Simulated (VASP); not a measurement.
# In3Cu (Pm-3m) in VASP: further runs

Runs on In3Cu. Level: PBEsol. Tasks: single point.

All numbers are computed with VASP 6.6.1; they aren't measurements. Logs are shortened: lines on timing, memory, paths and dates and some standing lists are left out, and cuts for length are marked.

**1. The cell of the first run**

It takes space group Pm-3m (No. 221, cubic). Conventional cell: a = 4.339 Å, b = 4.339 Å, c = 4.339 Å, α = 90.00°, β = 90.00°, γ = 90.00°. In (site symmetry 4/mmm) has 8 In at 3.07 Å and 4 Cu at 3.07 Å within 4.0 Å. Within 4.0 Å of Cu (site symmetry m-3m) lie 12 In at 3.07 Å.

**2. Single point, PBEsol (Al replaced by In, lengths x 1.076, strained)**

File INCAR:

```
SYSTEM = In3Cu
PREC = Accurate
ENCUT = 520
EDIFF = 1E-6
ISMEAR = 0
SIGMA = 0.1
LREAL = .FALSE.
LASPH = .TRUE.
NELM = 100
ALGO = Normal
ISIF = 2
LWAVE = .FALSE.
LCHARG = .FALSE.
GGA = PS
NBANDS = 33
```

File KPOINTS:

```
Automatic mesh
0
G
  4 4 4
  0 0 0
```

File POSCAR:

```
In3Cu
1.0
    4.3387011656      0.0000000000      0.0000000000
    0.0000000000      4.3387011656      0.0000000000
    0.0000000000      0.0000000000      4.3387011656
In Cu
3 1
Direct
    0.0000000000      0.5000000000      0.5000000000
    0.5000000000      0.0000000000      0.5000000000
    0.5000000000      0.5000000000      0.0000000000
    0.0000000000      0.0000000000      0.0000000000
```

Potentials or basis: VASP PAW PBE potentials, release 64 (In_d, Cu).

Started as:

```sh
$ cat potpaw_PBE.64/In_d/POTCAR potpaw_PBE.64/Cu/POTCAR > POTCAR
$ mpirun -np 1 vasp_std > vasp.out
```

OUTCAR:

```text
SYSTEM = In3Cu
   PREC = Accurate
   ENCUT = 520
   EDIFF = 1E-6
   ISMEAR = 0
   LREAL = .FALSE.
   LASPH = .TRUE.
   NELM = 100
   ISIF = 2
   GGA = PS

 ion  position               nearest neighbor table
   1  0.000  0.500  0.500-   2 3.07   3 3.07   4 3.07   3 3.07   4 3.07   2 3.07   4 3.07   4 3.07
                             2 3.07   3 3.07   3 3.07   2 3.07
   2  0.500  0.000  0.500-   1 3.07   3 3.07   4 3.07   3 3.07   4 3.07   1 3.07   3 3.07   3 3.07
                             1 3.07   4 3.07   4 3.07   1 3.07
   3  0.500  0.500  0.000-   1 3.07   2 3.07   4 3.07   1 3.07   2 3.07   2 3.07   4 3.07   2 3.07
                             1 3.07   4 3.07   1 3.07   4 3.07
   4  0.000  0.000  0.000-   1 3.07   2 3.07   3 3.07   1 3.07   2 3.07   1 3.07   3 3.07   1 3.07
                             2 3.07   3 3.07   2 3.07   3 3.07

  LATTYP: Found a simple cubic cell.
 ALAT       =     4.3387011656

  Lattice vectors:

 A1 = (   4.3387011656,   0.0000000000,   0.0000000000)
 A2 = (   0.0000000000,   4.3387011656,   0.0000000000)
 A3 = (   0.0000000000,   0.0000000000,   4.3387011656)

Analysis of symmetry for initial positions (statically):
=====================================================================
 Subroutine PRICEL returns:
 Original cell was already a primitive cell.

 Routine SETGRP: Setting up the symmetry group for a
 simple cubic supercell.

 Subroutine GETGRP returns: Found 48 space group operations
 (whereof 48 operations were pure point group operations)
 out of a pool of 48 trial point group operations.

The static configuration has the point symmetry O_h .

Analysis of symmetry for dynamics (positions and initial velocities):
=====================================================================
 Subroutine PRICEL returns:
 Original cell was already a primitive cell.

 Routine SETGRP: Setting up the symmetry group for a
 simple cubic supercell.

 Subroutine GETGRP returns: Found 48 space group operations
 (whereof 48 operations were pure point group operations)
 out of a pool of 48 trial point group operations.

The dynamic configuration has the point symmetry O_h .

 Subroutine INISYM returns: Found 48 space group operations
 (whereof 48 operations are pure point group operations),
 and found     1 'primitive' translations

----------------------------------------------------------------------------------------

                                     Primitive cell

  volume of cell :      81.6731

  direct lattice vectors                    reciprocal lattice vectors
     4.338701166  0.000000000  0.000000000     0.230483724  0.000000000  0.000000000
     0.000000000  4.338701166  0.000000000     0.000000000  0.230483724  0.000000000
     0.000000000  0.000000000  4.338701166     0.000000000  0.000000000  0.230483724

  length of vectors
     4.338701166  4.338701166  4.338701166     0.230483724  0.230483724  0.230483724

  position of ions in fractional coordinates (direct lattice)
     0.000000000  0.500000000  0.500000000
     0.500000000  0.000000000  0.500000000
     0.500000000  0.500000000  0.000000000
     0.000000000  0.000000000  0.000000000

  ion indices of the primitive-cell ions
   primitive index   ion index
                 1           1
                 2           2
                 3           3
                 4           4

----------------------------------------------------------------------------------------

 KPOINTS: Automatic mesh

Automatic generation of k-mesh.
 Grid dimensions read from file:
 generate k-points for:    4    4    4

 Generating k-lattice:

  Cartesian coordinates                     Fractional coordinates (reciprocal lattice)
     0.057620931  0.000000000  0.000000000     0.250000000  0.000000000  0.000000000
     0.000000000  0.057620931  0.000000000     0.000000000  0.250000000  0.000000000
     0.000000000  0.000000000  0.057620931     0.000000000  0.000000000  0.250000000

  Length of vectors
     0.057620931  0.057620931  0.057620931

  Shift w.r.t. Gamma in fractional coordinates (k-lattice)
     0.000000000  0.000000000  0.000000000

 Subroutine IBZKPT returns following result:
 ===========================================

 Found     10 irreducible k-points:

 Following reciprocal coordinates:
            Coordinates               Weight
  0.000000  0.000000  0.000000      1.000000
  0.250000  0.000000  0.000000      6.000000
  0.500000  0.000000  0.000000      3.000000
  0.250000  0.250000  0.000000     12.000000
  0.500000  0.250000  0.000000     12.000000
  0.500000  0.500000  0.000000      3.000000
  0.250000  0.250000  0.250000      8.000000
  0.500000  0.250000  0.250000     12.000000
  0.500000  0.500000  0.250000      6.000000
  0.500000  0.500000  0.500000      1.000000
   k-points           NKPTS =     10   k-points in BZ     NKDIM =     10   number of bands    NBANDS=     33
   number of dos      NEDOS =    301   number of ions     NIONS =      4
   total plane-waves  NPLWV =  32768
   dimension x,y,z NGX =    32 NGY =   32 NGZ =   32
   dimension x,y,z NGXF=    64 NGYF=   64 NGZF=   64
   ions per type =               3   1
   NGX,Y,Z   is equivalent  to a cutoff of  12.26, 12.26, 12.26 a.u.
   NGXF,Y,Z  is equivalent  to a cutoff of  24.52, 24.52, 24.52 a.u.
 SYSTEM =  In3Cu
   PREC   = accura    normal or accurate (medium, high low for compatibility)
   ISTART =      0    job   : 0-new  1-cont  2-samecut
   ICHARG =      2    charge: 1-file 2-atom 10-const
   ISPIN  =      1    spin polarized calculation?
   LNONCOLLINEAR =      F non collinear calculations
   LSORBIT =      F    spin-orbit coupling
   LASPH  =      T    aspherical Exc in radial PAW
   ENCUT  =  520.0 eV  38.22 Ry    6.18 a.u.   8.07  8.07  8.07*2*pi/ulx,y,z
   NELM   =    100;   NELMIN=  2; NELMDL= -5     # of ELM steps
   EDIFF  = 0.1E-05   stopping-criterion for ELM
   LREAL  =      F    real-space projection
   EDIFFG = 0.1E-04   stopping-criterion for IOM
   NSW    =      0    number of steps for IOM
   IBRION =     -1    ionic relax: 0-MD 1-quasi-New 2-CG
   NFREE  =      0    steps in history (QN), initial steepest desc. (CG)
   ISIF   =      2    stress and relaxation
   ISYM   =      2    0-nonsym 1-usesym 2-fastsym
   POTIM  = 0.5000    time-step for ionic-motion
   TEBEG  =    0.0;   TEEND  =   0.0 temperature during run
   PSTRESS=    0.0 pullay stress
   NELECT =      50.0000    total number of electrons
   NUPDOWN=      -1.0000    fix difference up-down
   EMIN   =  10.00;   EMAX   =-10.00  energy-range for DOS
   EFERMI =   0.00;   METHOD = LEGACY
   ISMEAR =     0;   SIGMA  =   0.10  broadening in eV -4-tet -1-fermi 0-gaus
   EFERMI_NEDOS =   21; number of points for ismear=-14 and -15
   IALGO  =     38    algorithm
   IMIX   =      4    mixing-type and parameters
     AMIX     =   0.40;   BMIX     =  1.00
     AMIX_MAG =   1.60;   BMIX_MAG =  1.00
  volume/ion in A,a.u.               =      20.42       137.79
  Fermi-wavevector in a.u.,A,eV,Ry     =   1.390076  2.626862 26.290677  1.932310
  Thomas-Fermi vector in A             =   2.514045
   LORBIT       =      0    0 simple, 1 ext, 2 COOP (PROOUT), +10 PAW based schemes
   GGA     = PS    functional components
   LHFCALC =     F    Hartree Fock is set to
   AEXX    =    0.0000 exact exchange contribution
   IVDW    =     0    specifies the selected vdW correction
   LEPSILON=     F    determine dielectric tensor
   LRPA    =     F    only Hartree local field effects (RPA)
 non-spin polarized calculation
 Gauss-broadening in eV      SIGMA  =   0.10
  energy-cutoff  :      520.00
  volume of cell :       81.67
 maximum number of plane-waves:      2272
   NGX = 17   NGY = 17   NGZ = 17

 number of electron      49.9999944 magnetization

 Free energy of the ion-electron system (eV)
  ---------------------------------------------------
  ext. energy  EPLUGINS =         0.00000000
  ---------------------------------------------------
  free energy    TOTEN  =       -12.51167518 eV

  energy without entropy =      -12.50738314  energy(sigma->0) =      -12.50952916

 E-fermi :   8.9560     XC(G=0): -11.2677

 val. band max:        8.3206036817   @ k =   0.5000   0.0000   0.0000
 cond. band min:       9.0408686160   @ k =   0.5000   0.0000   0.0000
 fundamental gap:      0.7202649343
 Fermi energy:         8.9560070252

 k-point     1 :       0.0000    0.0000    0.0000
  band No.  band energies     occupation
      1      -6.5025      2.00000
      2      -6.4536      2.00000
      3      -6.4536      2.00000
      4      -6.4536      2.00000
      5      -6.1665      2.00000
      6      -6.1665      2.00000
[... 25 lines left out ...]
     32      14.4675      0.00000
     33      14.4675      0.00000

 k-point     2 :       0.2500    0.0000    0.0000
  band No.  band energies     occupation
      1      -6.4322      2.00000
      2      -6.4038      2.00000
      3      -6.3383      2.00000
      4      -6.3383      2.00000
      5      -6.1458      2.00000
      6      -6.0826      2.00000
[... 25 lines left out ...]
     32      14.9504      0.00000
     33      14.9504      0.00000

 k-point     3 :       0.5000    0.0000    0.0000
  band No.  band energies     occupation
      1      -6.4090      2.00000
      2      -6.2659      2.00000
      3      -6.1068      2.00000
      4      -6.0811      2.00000
      5      -6.0811      2.00000
      6      -5.9971      2.00000
[... 25 lines left out ...]
     32      16.5283      0.00000
     33      17.4724      0.00000

 k-point     4 :       0.2500    0.2500    0.0000
  band No.  band energies     occupation
      1      -6.3562      2.00000
      2      -6.3516      2.00000
      3      -6.2822      2.00000
      4      -6.2515      2.00000
      5      -6.1030      2.00000
      6      -6.0221      2.00000
[... 169 lines left out ...]
     32      15.5430      0.00000
     33      17.6587      0.00000

 k-point     9 :       0.5000    0.5000    0.2500
  band No.  band energies     occupation
      1      -6.2499      2.00000
      2      -6.2499      2.00000
      3      -6.2449      2.00000
      4      -6.1767      2.00000
      5      -6.1214      2.00000
      6      -6.1214      2.00000
[... 25 lines left out ...]
     32      17.1365      0.00000
     33      18.8502      0.00000

 k-point    10 :       0.5000    0.5000    0.5000
  band No.  band energies     occupation
      1      -6.3045      2.00000
      2      -6.3045      2.00000
      3      -6.3045      2.00000
      4      -6.2467      2.00000
      5      -6.1492      2.00000
      6      -6.1492      2.00000
[... 25 lines left out ...]
     32      19.8838      0.00000
     33      19.8845      0.00000

------------------------ aborting loop because EDIFF is reached ----------------------------------------

  FORCE on cell =-STRESS in cart. coord.  units (eV):
  Direction    XX          YY          ZZ          XY          YZ          ZX
  --------------------------------------------------------------------------------------
  -------------------------------------------------------------------------------------
  Total        1.7115825      1.7115825      1.7115825      0.0000000      0.0000000      0.0000000
  in kB       33.5760199     33.5760199     33.5760199      0.0000000      0.0000000      0.0000000
  external PRESSURE =      33.5760199 kB  Pullay stress =       0.0000000 kB

 VOLUME and BASIS-vectors are now :
 -----------------------------------------------------------------------------
  energy-cutoff  :      520.00
  volume of cell :       81.67
      direct lattice vectors                 reciprocal lattice vectors
     4.338701166  0.000000000  0.000000000     0.230483724  0.000000000  0.000000000
     0.000000000  4.338701166  0.000000000     0.000000000  0.230483724  0.000000000
     0.000000000  0.000000000  4.338701166     0.000000000  0.000000000  0.230483724

 POSITION                                       TOTAL-FORCE (eV/Angst)
 -----------------------------------------------------------------------------------
      0.00000      2.16935      2.16935         0.000000      0.000000      0.000000
      2.16935      0.00000      2.16935         0.000000      0.000000      0.000000
      2.16935      2.16935      0.00000         0.000000      0.000000      0.000000
      0.00000      0.00000      0.00000         0.000000      0.000000      0.000000
 -----------------------------------------------------------------------------------
    total drift:                                0.000000     -0.000000     -0.000000

  FREE ENERGIE OF THE ION-ELECTRON SYSTEM (eV)
  ---------------------------------------------------
  free  energy   TOTEN  =       -12.5116751828 eV

  energy  without entropy=      -12.5073831420  energy(sigma->0) =      -12.50952916
```

Wall time 23 s (1 thread of Intel Xeon 8259CL, shared host); peak memory 0.18 GiB.

What came out:

| Property | Result |
| --- | --- |
| Free energy | -12.5117 eV |
| Pressure | 3.4 GPa |
| Band gap on the k mesh | zero (bands 25 and 26 overlap by 4.41 eV) |

Caveat: the k points lie up to 0.36 Å⁻¹ apart, too coarse for converged energies and pressures of a metal; the cell differs from its parent crystal (Al replaced by In, lengths x 1.076, strained); the PAW data sets were made with another functional, which shifts forces and pressure a little; spin-orbit coupling is left out, which moves the levels of the heavy elements.

**3. Single point, PBEsol (Al replaced by In, lengths x 1.076, strained)**

File INCAR:

```
ALGO     = Fast           # electronic algorithm
EDIFF    = 1E-6           # SCF threshold, eV
ENCUT    = 520            # plane-wave cutoff, eV
GGA      = PS             # functional
ISIF     = 2              # what is computed and relaxed
ISMEAR   = 0              # smearing method
LASPH    = T              # aspherical terms in the spheres
LCHARG   = T              # write CHGCAR
LELF     = T              # ELF
LREAL    = F              # projectors in reciprocal space
LVHAR    = T            
LWAVE    = F              # write WAVECAR
NBANDS   = 33             # bands
NELM     = 80             # most SCF steps
PREC     = Accurate       # precision mode
SIGMA    = 0.1            # smearing width, eV
```

File KPOINTS:

```
k-points
0
Gamma
  4 4 4
```

File POSCAR:

```
In3Cu
1.0
    4.3300423480      0.0000000000      0.0000000000
    0.0000000000      4.3300423480      0.0000000000
    0.0000000000      0.0000000000      4.3300423480
In Cu
3 1
Direct
    0.0000000000      0.5000000000      0.5000000000
    0.5000000000      0.0000000000      0.5000000000
    0.5000000000      0.5000000000      0.0000000000
    0.0000000000      0.0000000000      0.0000000000
```

Potentials or basis: VASP PAW PBE potentials, release 64 (In_d, Cu).

Started as:

```sh
$ cat potpaw_PBE.64/In_d/POTCAR potpaw_PBE.64/Cu/POTCAR > POTCAR
$ mpirun -np 1 vasp_std > vasp.out
```

Wall time 36 s (1 thread of Intel Xeon 8259CL, shared host); peak memory 0.18 GiB.

It converged, with:

```yaml
Free_energy: -12.5006 eV
Pressure: 3.8 GPa
Band_gap_on_the_k_mesh: zero (bands 25 and 26 overlap by 4.42 eV)
```

Levels at points of the mesh, in eV from the Fermi level:
```csv
k point,band 21,band 22,band 23,band 24,band 25,band 26,band 27,band 28,band 29,band 30
"(0.00, 0.00, 0.00)",-3.08,-2.51,-2.51,-2.51,-0.77,-0.77,0.31,5.05,5.05,5.05
"(0.50, 0.00, 0.00)",-3.09,-3.06,-0.61,0.08,0.08,0.72,0.72,0.94,1.96,2.30
"(0.50, 0.50, 0.00)",-3.31,-3.05,-2.94,-2.81,2.10,2.24,2.76,2.76,2.96,2.96
"(0.50, 0.50, 0.50)",-3.70,-3.70,-3.02,-3.02,-2.33,-2.33,-2.33,-1.62,10.20,10.21
```

Caveat: the k points lie up to 0.36 Å⁻¹ apart, too coarse for converged energies and pressures of a metal; the cell differs from its parent crystal (Al replaced by In, lengths x 1.076, strained); the PAW data sets were made with another functional, which shifts forces and pressure a little; spin-orbit coupling is left out, which moves the levels of the heavy elements.
